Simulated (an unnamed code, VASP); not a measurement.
**AlRu: VASP beside the unnamed code**

Wanted: the spread between two codes on one cell, functional and k mesh. The structure shown is the end of the unnamed-code relaxation below.

Calculated with the unnamed code; plane waves, with VASP 6.6.1 beside it; PBEsol.

## Step 1: The structure

Symmetry: R-3m, No. 166, trigonal system. Conventional cell: a = 4.082 Å, b = 4.082 Å, c = 5.273 Å, α = 90.00°, β = 90.00°, γ = 120.00°. Nearest to Al lie 8 Ru at 2.52 to 2.64 Å. Ru has 8 Al at 2.52 to 2.64 Å nearest. Farther neighbours are not listed.

## Step 2: unnamed code: relaxation, PBEsol

The unnamed code runs on its PAW soft_1 files.

This run makes the geometry at which the two programs are then compared.

input.yaml reads:

```yaml
crystal:
  lattice:
    - [2.9308025781, 0.0440763238, 0.0440763238]
    - [0.0440763238, 2.9308025781, 0.0440763238]
    - [0.0440763238, 0.0440763238, 2.9308025781]
  atoms:
    - { symbol: Al, position: [0.0, 0.0, 0.0] }
    - { symbol: Ru, position: [0.5, 0.5, 0.5] }
  conventional_axes: [[1, -1, 0], [0, 1, -1], [1, 1, 1]]
kpoints:
  mp_grid: { grid: [16, 16, 16] }
hamiltonian:
  xc: pbesol
  pseudopotentials: { kind: paw, paw: { folder: soft_1 }, xc_functional: pbe }
scf:
  occupations: { method: methfessel_paxton, width: 0.2 }
output:
  forces: true
  stress: true
  eigenvalues: true
relax:
  adjacent_minimum: "off"
  f_tol: 0.001
  max_steps: 60
  cell: { stress_tol: 0.01, fix: [a, b, gamma] }
```

The run is started by

```sh
dft run input.yaml --threads 4 --pin off --max-ram 10240MiB --backend cpu --events-out ev --progress --plain --runs-dir out
```

Numbers of over 12 decimals in the logs are rounded to 6 here.

The log of the run:

```text
Engine: dft, aarch64-unknown-linux-gnu
Pseudopotentials: kind: paw
Pseudopotential: Al, paw, valence charge 3, recommended cutoff 420 eV (normal), soft_1/Al.paw
Pseudopotential: Ru, paw, valence charge 16, recommended cutoff 420 eV (normal), soft_1/Ru.paw
Functional definition: PBEsol
  exchange = pbesol_x
  correlation = pbesol_c
Crystal: 2 atoms, lattice volume = 25.158 Å³
Basis set: ecut = 420 eV, 467 PW (Γ), exchange–correlation on 40×40×40 points (8 copies of the dense FFT grid, shifted against one another)
Bands: 14, of which v1, the nominal top of the filled ones, is band 10 counted from 1 (9 counted from 0)
Symmetry: 12 space group operations
Space group: R-3m (ITA 166), of the structure as read, at distance tolerance 2.9e-5 Å
k-points: 417 of 4096
Non-local potential: Al, projectors of the file, l = 0: 2, l = 1: 2, l = 2: 1
Non-local potential: Ru, projectors of the file, l = 0: 3, l = 1: 2, l = 2: 2, l = 3: 1
PAW form: soft (Blöchl's): semilocal exchange-correlation on the pseudo side does not see the compensation charge
PAW frozen core: Al, regenerated for the run's functional, and the local potential with it (the file was generated under x = pbe(κ = 0.804, μ = 0.219515), c = pbe(β = 0.066725))
PAW frozen core: Ru, regenerated for the run's functional, and the local potential with it (the file was generated under x = pbe(κ = 0.804, μ = 0.219515), c = pbe(β = 0.066725))
PAW one-centre angular grid: Al, 110 points (default); XC on 64 Gauss nodes
PAW one-centre angular grid: Ru, 590 points (default); XC on 64 Gauss nodes
Initial density: superposition of atomic densities (chi_scale 0.1, normalization cell, long waves kept (reshape's long-wave potential 0.00 eV rms))
Initial wavefunctions: pseudopotential atomic-orbital guess
Functional: x = pbesol(κ = 0.804, μ = 0.123457), c = pbesol(β = 0.046)
SCF iter   1: F=—  HF=-6343.301761 eV  |F-HF|=—  |Δ(HF+E_count)|=         —  Δρ=1.18e-1  dr2=4.07e0  ethr=3.10e-3  ⟨swp⟩=4.9  Hψ=28640  notcnv=0
preconditioner: auto → none  [metal: Δε(μ)=0.014 eV  Ē_g=9.283 eV  σ=0.200 eV  W_gap=0.06  n_scr=6 (ndim 8)  ℏωp=24.6 eV  f_vac=0.000  D(μ)=1.35/eV (n_scr^D=18)  sad-step TF]
SCF iter   2: F=—  HF=-6342.641464 eV  |F-HF|=—  |Δ(HF+E_count)|=   6.60e-1  S|Δr|=    0.00e0  Δρ=7.04e-2  dr2=1.50e0  ethr=3.10e-3  ⟨swp⟩=2.9  Hψ=13423  notcnv=0  defer=32
SCF iter   3: F=—  HF=-6342.278080 eV  |F-HF|=—  |Δ(HF+E_count)|=   3.63e-1  S|Δr|=    0.00e0  Δρ=3.98e-3  dr2=3.94e-3  ethr=3.10e-3  ⟨swp⟩=2.1  Hψ=9726  notcnv=0  defer=32
SCF iter   4: F=—  HF=-6342.277815 eV  |F-HF|=—  |Δ(HF+E_count)|=   2.65e-4  S|Δr|=    0.00e0  Δρ=4.55e-4  dr2=1.53e-5  ethr=2.07e-5  ⟨swp⟩=1.2  Hψ=9270  notcnv=0  defer=32
SCF iter   5: F=—  HF=-6342.277869 eV  |F-HF|=—  |Δ(HF+E_count)|=   5.42e-5  S|Δr|=    0.00e0  Δρ=1.08e-4  dr2=1.51e-6  ethr=8.04e-8  ⟨swp⟩=2.2  Hψ=9627  notcnv=0  defer=32
SCF iter   6: F=-6342.277869 eV  HF=-6342.277869 eV  |F-HF|=1.11e-8  |Δ(HF+E_count)|=   4.66e-7  S|Δr|=    0.00e0  Δρ=1.82e-5  dr2=2.65e-8  ethr=5.26e-10  ⟨swp⟩=3.7  Hψ=26737  notcnv=0
SCF 1 converged in 6 iterations: F = -6342.277869 eV  dr2 = 2.65e-8
  greatest PAW one-centre occupation: 1.000 electrons in one spin orbital (limit 2), on the Ru atom at site 1 (counted from 0), in its partial waves of l = 0
relax step   1: F+E_penalty+E_count = -6342.27786900 eV  Δ(F+E_penalty+E_count) = +0.000e0 eV  max|allowed force component| = 1.199e-28 eV/Å  Δτ_max = 0.0000 Å  P = +11.747 GPa  Ω = 25.158 Å³  fix = [a, b, gamma]  reactions: a +16.020, b +16.020 GPa  (6 SCF iters, dr2 threshold 1.00e-7 eV, accepted)
[...]
relax step   3: F+E_penalty+E_count = -6342.27974826 eV  Δ(F+E_penalty+E_count) = +3.044e-6 eV  max|allowed force component| = 4.207e-29 eV/Å  Δτ_max = 0.0000 Å  P = +9.714 GPa  Ω = 25.367 Å³  energy of the carried Pulay correction = -1.962e-4 eV  fix = [a, b, gamma]  reactions: a +14.567, b +14.567 GPa  (3 SCF iters, dr2 threshold 1.25e-7 eV, accepted)
[...]
relax step   4: F+E_penalty+E_count = -6342.27994832 eV  Δ(F+E_penalty+E_count) = -2.001e-4 eV  max|allowed force component| = 3.340e-29 eV/Å  Δτ_max = 0.0000 Å  P = +9.720 GPa  Ω = 25.367 Å³  fix = [a, b, gamma]  reactions: a +14.568, b +14.568 GPa  stress off target by 2.36e-2 GPa on what of the cell is left free  SCF on the basis re-selected at this cell (its energy is not comparable with the rows above)  (5 SCF iters)
[...]
relax step   5: F+E_penalty+E_count = -6342.27994695 eV  Δ(F+E_penalty+E_count) = +1.373e-6 eV  max|allowed force component| = 5.088e-29 eV/Å  Δτ_max = 0.0000 Å  P = +9.705 GPa  Ω = 25.369 Å³  energy of the carried Pulay correction = -1.492e-6 eV  fix = [a, b, gamma]  reactions: a +14.557, b +14.557 GPa  (3 SCF iters, dr2 threshold 1.39e-9 eV, accepted)
[...]
relax step   6: F+E_penalty+E_count = -6342.27995002 eV  Δ(F+E_penalty+E_count) = -3.076e-6 eV  max|allowed force component| = 5.969e-29 eV/Å  Δτ_max = 0.0000 Å  P = +9.705 GPa  Ω = 25.369 Å³  fix = [a, b, gamma]  reactions: a +14.557, b +14.557 GPa  stress off target by 1.18e-4 GPa on what of the cell is left free  SCF on the basis re-selected at this cell (its energy is not comparable with the rows above)  (5 SCF iters)
basis re-selected at this cell: Δ(F+E_penalty+E_count) = -3.076e-6 eV, ΔP = -0.000 GPa vs the last step (what re-selecting the basis moved, of the pressure what is left beyond the Pulay correction that the steps carried, after the strain that the cell walked since its last selection, with what the two solves' SCF thresholds leave and, on support functions, any second-order correction that the steps lacked; it is no m [...]
SCF converged after 5 iterations
Stability not checked: this state was not tested for a lower state beside it, because cold or Methfessel-Paxton smearing, or corrected tetrahedra, fill the levels in a way that the test cannot read (fill_not_monotonic; see scf.lower_state_search)
Free energy (F): -6342.279950 eV
Harris-Foulkes:  -6342.279950 eV  (|F-HF|=1.82e-12)
Internal energy: -6342.278989 eV  (E = F + TS)
E sigma→0 (E₀):  -6342.279710 eV
Entropy (-TS):   -0.000961 eV (-0.480 meV/atom)
Fermi energy:    16.958946 eV
--- Per-component energies (eV) ---
  E_band       = -105.552453
  E_kinetic    = 491.096552
  E_local      = -1761.046316  (includes V_loc(G=0)·N_el)
  E_nonlocal   = 427.961044
  E_hartree    = 638.710147
  E_xc         = -209.406673
  E_vxc        = -247.630365  (∫ρ·V_xc dr)
  E_paw        = -3898.931263  (= ΣΔE_a)
  E_vpaw       = -293.354307  (= ΣTr[D̂ρ^β])
  E_aug_tail   = 0.000643  (compensation charges beyond the density's cutoff)
  E_ewald      = -2030.935560
  E_core_change = 0.272436  (= ΣΔE_core)
  E_smearing   = -0.000961  (= −TS)
  E_closure    = -0.000000  (closes the sum)
  Σ components = -6342.279950   (vs F -6342.279950, Δ=0.00e0)
--- Forces (eV/Å), atoms counted from 1 ---
  atom   1  Al    -0.00000000    -0.00000000    -0.00000000
  atom   2  Ru     0.00000000     0.00000000     0.00000000
  max |Σ_I F_I| component: 1.16e-28 eV/Å
--- Stress (GPa, compression-positive) ---
        9.704601      -4.852241      -4.852241
       -4.852241       9.704601      -4.852241
       -4.852241      -4.852241       9.704601
  P = ⅓ Tr σ = 9.7046 GPa (97.046 kbar)
--- Band table (eV; the first three rows and the last of 417) ---
  k-point 0: bands = [... 6 lower, 13.0617, 17.0453, 17.0453, 17.3039, 23.2774, 23.2774, 23.3424, 28.2679]
  k-point 1: bands = [... 6 lower, 13.0929, 16.9402, 17.0084, 17.2517, 22.9153, 23.4435, 23.4770, 28.0698]
  k-point 2: bands = [... 6 lower, 13.1718, 16.6643, 16.8174, 17.2103, 22.0547, 23.8971, 23.9025, 27.5448]
  k-point 416: bands = [... 6 lower, 12.0747, 18.7004, 18.7004, 19.6263, 20.8760, 21.4951, 21.4951, 25.4800]
--- Relaxed structure (4 steps of the walk, 4 accepted, 2 SCFs on fresh bases) ---
  F+E_penalty+E_count = -6342.27995002 eV   max|allowed force component| = 5.969e-29 eV/Å   (the final SCF, on the basis selected at the relaxed cell)
  cell:  # Å, volume = 25.3689 Å³
    - [2.939260, 0.052534, 0.052534]
    - [0.052534, 2.939260, 0.052534]
    - [0.052534, 0.052534, 2.939260]
  atoms:
    - { symbol: Al, position: [0, 0, 0] }
    - { symbol: Ru, position: [0.500000, 0.500000, 0.500000] }
```

Wall time 12 s (4 threads of Arm Neoverse V1, shared host); peak memory 0.45 GiB.

In the SCF lines HF is the Harris–Foulkes energy and dr2 the Hartree energy of the density residual, in eV; the loop may stop once dr2 is under the threshold and the program's other checks hold. Hψ counts applications of the Hamiltonian.

## Step 3: VASP: single point, PBEsol, pair 1

The same cell, functional, mesh and smearing now go to VASP, with its own data sets.

Lines of VASP's logs that name or quote its potential files are left out.

INCAR reads:

```
SYSTEM = AlRu
PREC = Accurate
ENCUT = 500
EDIFF = 1E-06
NELM = 120
ISMEAR = 1
SIGMA = 0.2
LREAL = .FALSE.
ALGO = Normal
GGA = PS
NBANDS = 14
LASPH = .TRUE.
LORBIT = 11
LWAVE = .FALSE.
LCHARG = .FALSE.
ISIF = 2
GGA_COMPAT = .FALSE.
KPAR = 2
```

POSCAR reads:

```
AlRu
1.0
    2.9392597609      0.0525335066      0.0525335066
    0.0525335066      2.9392597609      0.0525335066
    0.0525335066      0.0525335066      2.9392597609
Al Ru
1 1
Direct
    0.0000000000      0.0000000000      0.0000000000
    0.5000000000      0.5000000000      0.5000000000
```

KPOINTS reads:

```
Automatic mesh
0
Gamma
16 16 16
0 0 0
```

Potentials, in the order of the species: Al and Ru_pv (PBE family, release 64).

The run is started by

```sh
mpirun -np 2 vasp_std
```

The log of the run:

```text
[banner, memory and clock lines left out]
running    2 mpi-ranks, on    1 nodes
 distrk:  each k-point on    1 cores,    2 groups
 distr:  one band on    1 cores,    1 groups

 POSCAR found type information on POSCAR AlRu
 POSCAR found :  2 types and       2 ions
|                                                                             |
|               ----> ADVICE to this user running VASP <----                  |
|                                                                             |
|     You enforced a specific xc type in the INCAR file but a different       |
|     [... a line on the potential file left out ...]
|     I HOPE YOU KNOW WHAT YOU ARE DOING!                                     |
|                                                                             |

 LDA part: xc-table for (Slater+PW92), standard interpolation
 POSCAR, INCAR and KPOINTS ok, starting setup
 FFT: planning ... GRIDC
 FFT: planning ... GRID_SOFT
 FFT: planning ... GRID
 WAVECAR not read
 entering main loop
       N       E                     dE             d eps       ncg     rms          rms(c)
DAV:   1     0.112589461903E+03    0.11259E+03   -0.92308E+03 12034   0.110E+03
DAV:   2    -0.143740246374E+02   -0.12696E+03   -0.12147E+03 12954   0.317E+02
DAV:   3    -0.162292039257E+02   -0.18552E+01   -0.18453E+01 14274   0.407E+01
DAV:   4    -0.162442703556E+02   -0.15066E-01   -0.15063E-01 14588   0.371E+00
DAV:   5    -0.162445541307E+02   -0.28378E-03   -0.28376E-03 14938   0.447E-01    0.148E+01
DAV:   6    -0.155332185812E+02    0.71134E+00   -0.29485E+00 12162   0.199E+01    0.255E+00
DAV:   7    -0.154651800681E+02    0.68039E-01   -0.21144E-01 12720   0.543E+00    0.238E+00
DAV:   8    -0.154469367925E+02    0.18243E-01   -0.19395E-02 15246   0.109E+00    0.227E-01
DAV:   9    -0.154467776713E+02    0.15912E-03   -0.64356E-04 14100   0.160E-01    0.148E-01
DAV:  10    -0.154467696851E+02    0.79862E-05   -0.32879E-05 15124   0.685E-02    0.158E-02
DAV:  11    -0.154467675398E+02    0.21453E-05   -0.55314E-06 14844   0.297E-02    0.102E-02
DAV:  12    -0.154467673666E+02    0.17315E-06   -0.22792E-07 10404   0.558E-03
   1 F= -.15446767E+02 E0= -.15446446E+02  d E =-.963850E-03
```

OUTCAR, selected parts (step 3):

```text
ion  position               nearest neighbor table
   1  0.000  0.000  0.000-   2 2.52   2 2.52   2 2.52   2 2.52   2 2.52   2 2.52   2 2.64   2 2.64

  LATTYP: Found a trigonal (rhomboedric) cell.
 ALAT       =     2.9401985444
 COS(alpha) =     0.0360424979

 Subroutine GETGRP returns: Found 12 space group operations
 (whereof 12 operations were pure point group operations)

The static configuration has the point symmetry D_3d.

 Found    417 irreducible k-points:

   k-points           NKPTS =    417   k-points in BZ     NKDIM =    417   number of bands    NBANDS=     14

   dimension x,y,z NGX =    24 NGY =   24 NGZ =   24
   dimension x,y,z NGXF=    48 NGYF=   48 NGZF=   48

   ENCUT  =  500.0 eV  36.75 Ry    6.06 a.u.   5.36  5.36  5.36*2*pi/ulx,y,z

   NELECT =      17.0000    total number of electrons

 k-points in reciprocal lattice and weights: Automatic mesh
   0.00000000  0.00000000  0.00000000       0.000
   0.06250000 -0.00000000 -0.00000000       0.001
   0.12500000 -0.00000000 -0.00000000       0.001
   0.18750000 -0.00000000 -0.00000000       0.001
   0.25000000 -0.00000000 -0.00000000       0.001
   0.31250000 -0.00000000 -0.00000000       0.001
   0.37500000 -0.00000000 -0.00000000       0.001
   0.43750000 -0.00000000 -0.00000000       0.001
   0.50000000 -0.00000000 -0.00000000       0.001
[...]
-0.43750000  0.50000000  0.43750000       0.001
   0.50000000  0.50000000  0.50000000       0.000

 average (electrostatic) potential at core
       1 -67.4008       2 -67.2482

 E-fermi :  11.3847

 k-point     1 :       0.0000    0.0000    0.0000
  band No.  band energies     occupation
    ...
      2     -30.3559      2.00000
      3     -30.3384      2.00000
      4       1.3745      2.00000
      5       7.4867      2.00000
      6       7.4867      2.00000
      7      11.4718      0.33427
      8      11.4718      0.33427
      9      11.7301     -0.03478
     10      17.7105      0.00000
     11      17.7105      0.00000
    ...

 k-point     2 :       0.0625   -0.0000   -0.0000
  band No.  band energies     occupation
    ...
      4       1.4537      2.00000
      5       7.5150      2.00000
      6       7.5179      2.00000
      7      11.3667      1.15149
      8      11.4349      0.58971
      9      11.6778     -0.05829
     10      17.3473      0.00000
     11      17.8774      0.00000
     12      17.9099      0.00000
     13      22.5402      0.00000
    ...

 k-point     3 :       0.1250   -0.0000   -0.0000
  band No.  band energies     occupation
    ...
      4       1.6882      2.00000
      5       7.5950      2.00000
      6       7.5969      2.00000
      7      11.0905      2.05784
      8      11.2434      1.92404
      9      11.6364     -0.07057
     10      16.4846      0.00000
     11      18.3317      0.00000
     12      18.3380      0.00000
     13      22.0140      0.00000
    ...

  Total        1.5630978      1.5630978      1.5630978     -0.7714882     -0.7714882     -0.7714882
  in kB       98.7175258     98.7175258     98.7175258    -48.7233814    -48.7233814    -48.7233814
  external PRESSURE =      98.7175258 kB  Pullay stress =       0.0000000 kB

  energy-cutoff  :      500.00
  volume of cell :       25.37
      direct lattice vectors                 reciprocal lattice vectors
     2.939259761  0.052533507  0.052533507     0.340435398 -0.005977774 -0.005977774
     0.052533507  2.939259761  0.052533507    -0.005977774  0.340435398 -0.005977774
     0.052533507  0.052533507  2.939259761    -0.005977774 -0.005977774  0.340435398

 POSITION                                       TOTAL-FORCE (eV/Angst)
 -----------------------------------------------------------------------------------
      0.00000      0.00000      0.00000        -0.000000      0.000000      0.000000
      1.52216      1.52216      1.52216         0.000000     -0.000000     -0.000000
 -----------------------------------------------------------------------------------
    total drift:                                0.000000     -0.000000     -0.000000

  FREE ENERGIE OF THE ION-ELECTRON SYSTEM (eV)
  ---------------------------------------------------
  free  energy   TOTEN  =       -15.4467673666 eV

  energy  without entropy=      -15.4458035165  energy(sigma->0) =      -15.44644608

 total charge
# of ion       s       p       d       tot
------------------------------------------
    1        0.400   0.445   0.000   0.845
    2        0.355   6.271   6.268  12.894
--------------------------------------------------
tot          0.755   6.716   6.268  13.739

[... 3 further parts left out ...]
```

The run ends at a pressure of 9.87 GPa.

## Step 4: Side by side

Known differences besides the potentials themselves: the data sets hold 19 valence electrons in the unnamed code (on its PAW soft_1 files) and 17 in VASP; the cutoff is 420 eV in the unnamed code and 500 eV in VASP; the unnamed code makes its cores anew for this functional, VASP keeps those of its PBE data sets; the unnamed code's pressure holds a Pulay correction, VASP's none. Total energies have different zeros and are not compared.

Both answers:

| quantity | unnamed code | VASP | difference |
| --- | --- | --- | --- |
| pressure (GPa) | 9.70 | 9.87 | -0.17 |

## Step 5: unnamed code: relaxation, PBEsol

This run makes the geometry at which the two programs are then compared. The cell compared in this pair holds 25.68 Å³, against 25.37 Å³ for the pair before.

The structure compared here is the end of the unnamed-code relaxation.

input.yaml, as its differences from that of step 2:

```diff
@@ -2,5 +2,5 @@
   lattice:
-    - [2.9308025781, 0.0440763238, 0.0440763238]
-    - [0.0440763238, 2.9308025781, 0.0440763238]
-    - [0.0440763238, 0.0440763238, 2.9308025781]
+    - [2.9430908351, 0.0266045163, 0.0266045163]
+    - [0.0266045163, 2.9430908351, 0.0266045163]
+    - [0.0266045163, 0.0266045163, 2.9430908351]
   atoms:
```

The run is started by

```sh
dft run input.yaml --threads 4 --pin off --max-ram 10240MiB --backend cpu --events-out ev --progress --plain --runs-dir out
```

The log of the run:

```text
[...]
Crystal: 2 atoms, lattice volume = 25.486 Å³
Basis set: ecut = 420 eV, 479 PW (Γ), exchange–correlation on 40×40×40 points (8 copies of the dense FFT grid, shifted against one another)
Bands: 14, of which v1, the nominal top of the filled ones, is band 10 counted from 1 (9 counted from 0)
Symmetry: 12 space group operations
[...]
k-points: 417 of 4096
[...]
k-point 416: bands = [... 6 lower, 11.8768, 18.4316, 18.4316, 19.4638, 20.6321, 21.1025, 21.1025, 25.3308]
--- Relaxed structure (4 steps of the walk, 4 accepted, 2 SCFs on fresh bases) ---
[...]
cell:  # Å, volume = 25.6789 Å³
    - [2.950643, 0.034156, 0.034156]
    - [0.034156, 2.950643, 0.034156]
    - [0.034156, 0.034156, 2.950643]
  atoms:
    - { symbol: Al, position: [0, 0, 0] }
    - { symbol: Ru, position: [0.5, 0.5, 0.500000] }
[key lines of the parts left out:]
SCF converged after 5 iterations
Free energy (F): -6342.319124 eV
Fermi energy:    16.717114 eV
P = ⅓ Tr σ = 6.3078 GPa (63.078 kbar)
```

Run time: 12 s. Hardware: 4 threads of Arm Neoverse V1, shared host; peak memory 0.45 GiB.

[end of part 1 of 2]

[Lines on the potential files, build, host, timing and source positions are cut from VASP's logs without a mark.]

[Logs are printed without paths, hosts, clocks, repeated set-up lines and the standing remarks that a program may print on its own settings, such as how far it seeks lower states.]

[Hosts, paths, dates, database ids (printed as entryN), source tags and the programs' standing remarks are cut or masked in the printed files.]

[VASP runs that did not converge can be left out without a line of their own.]
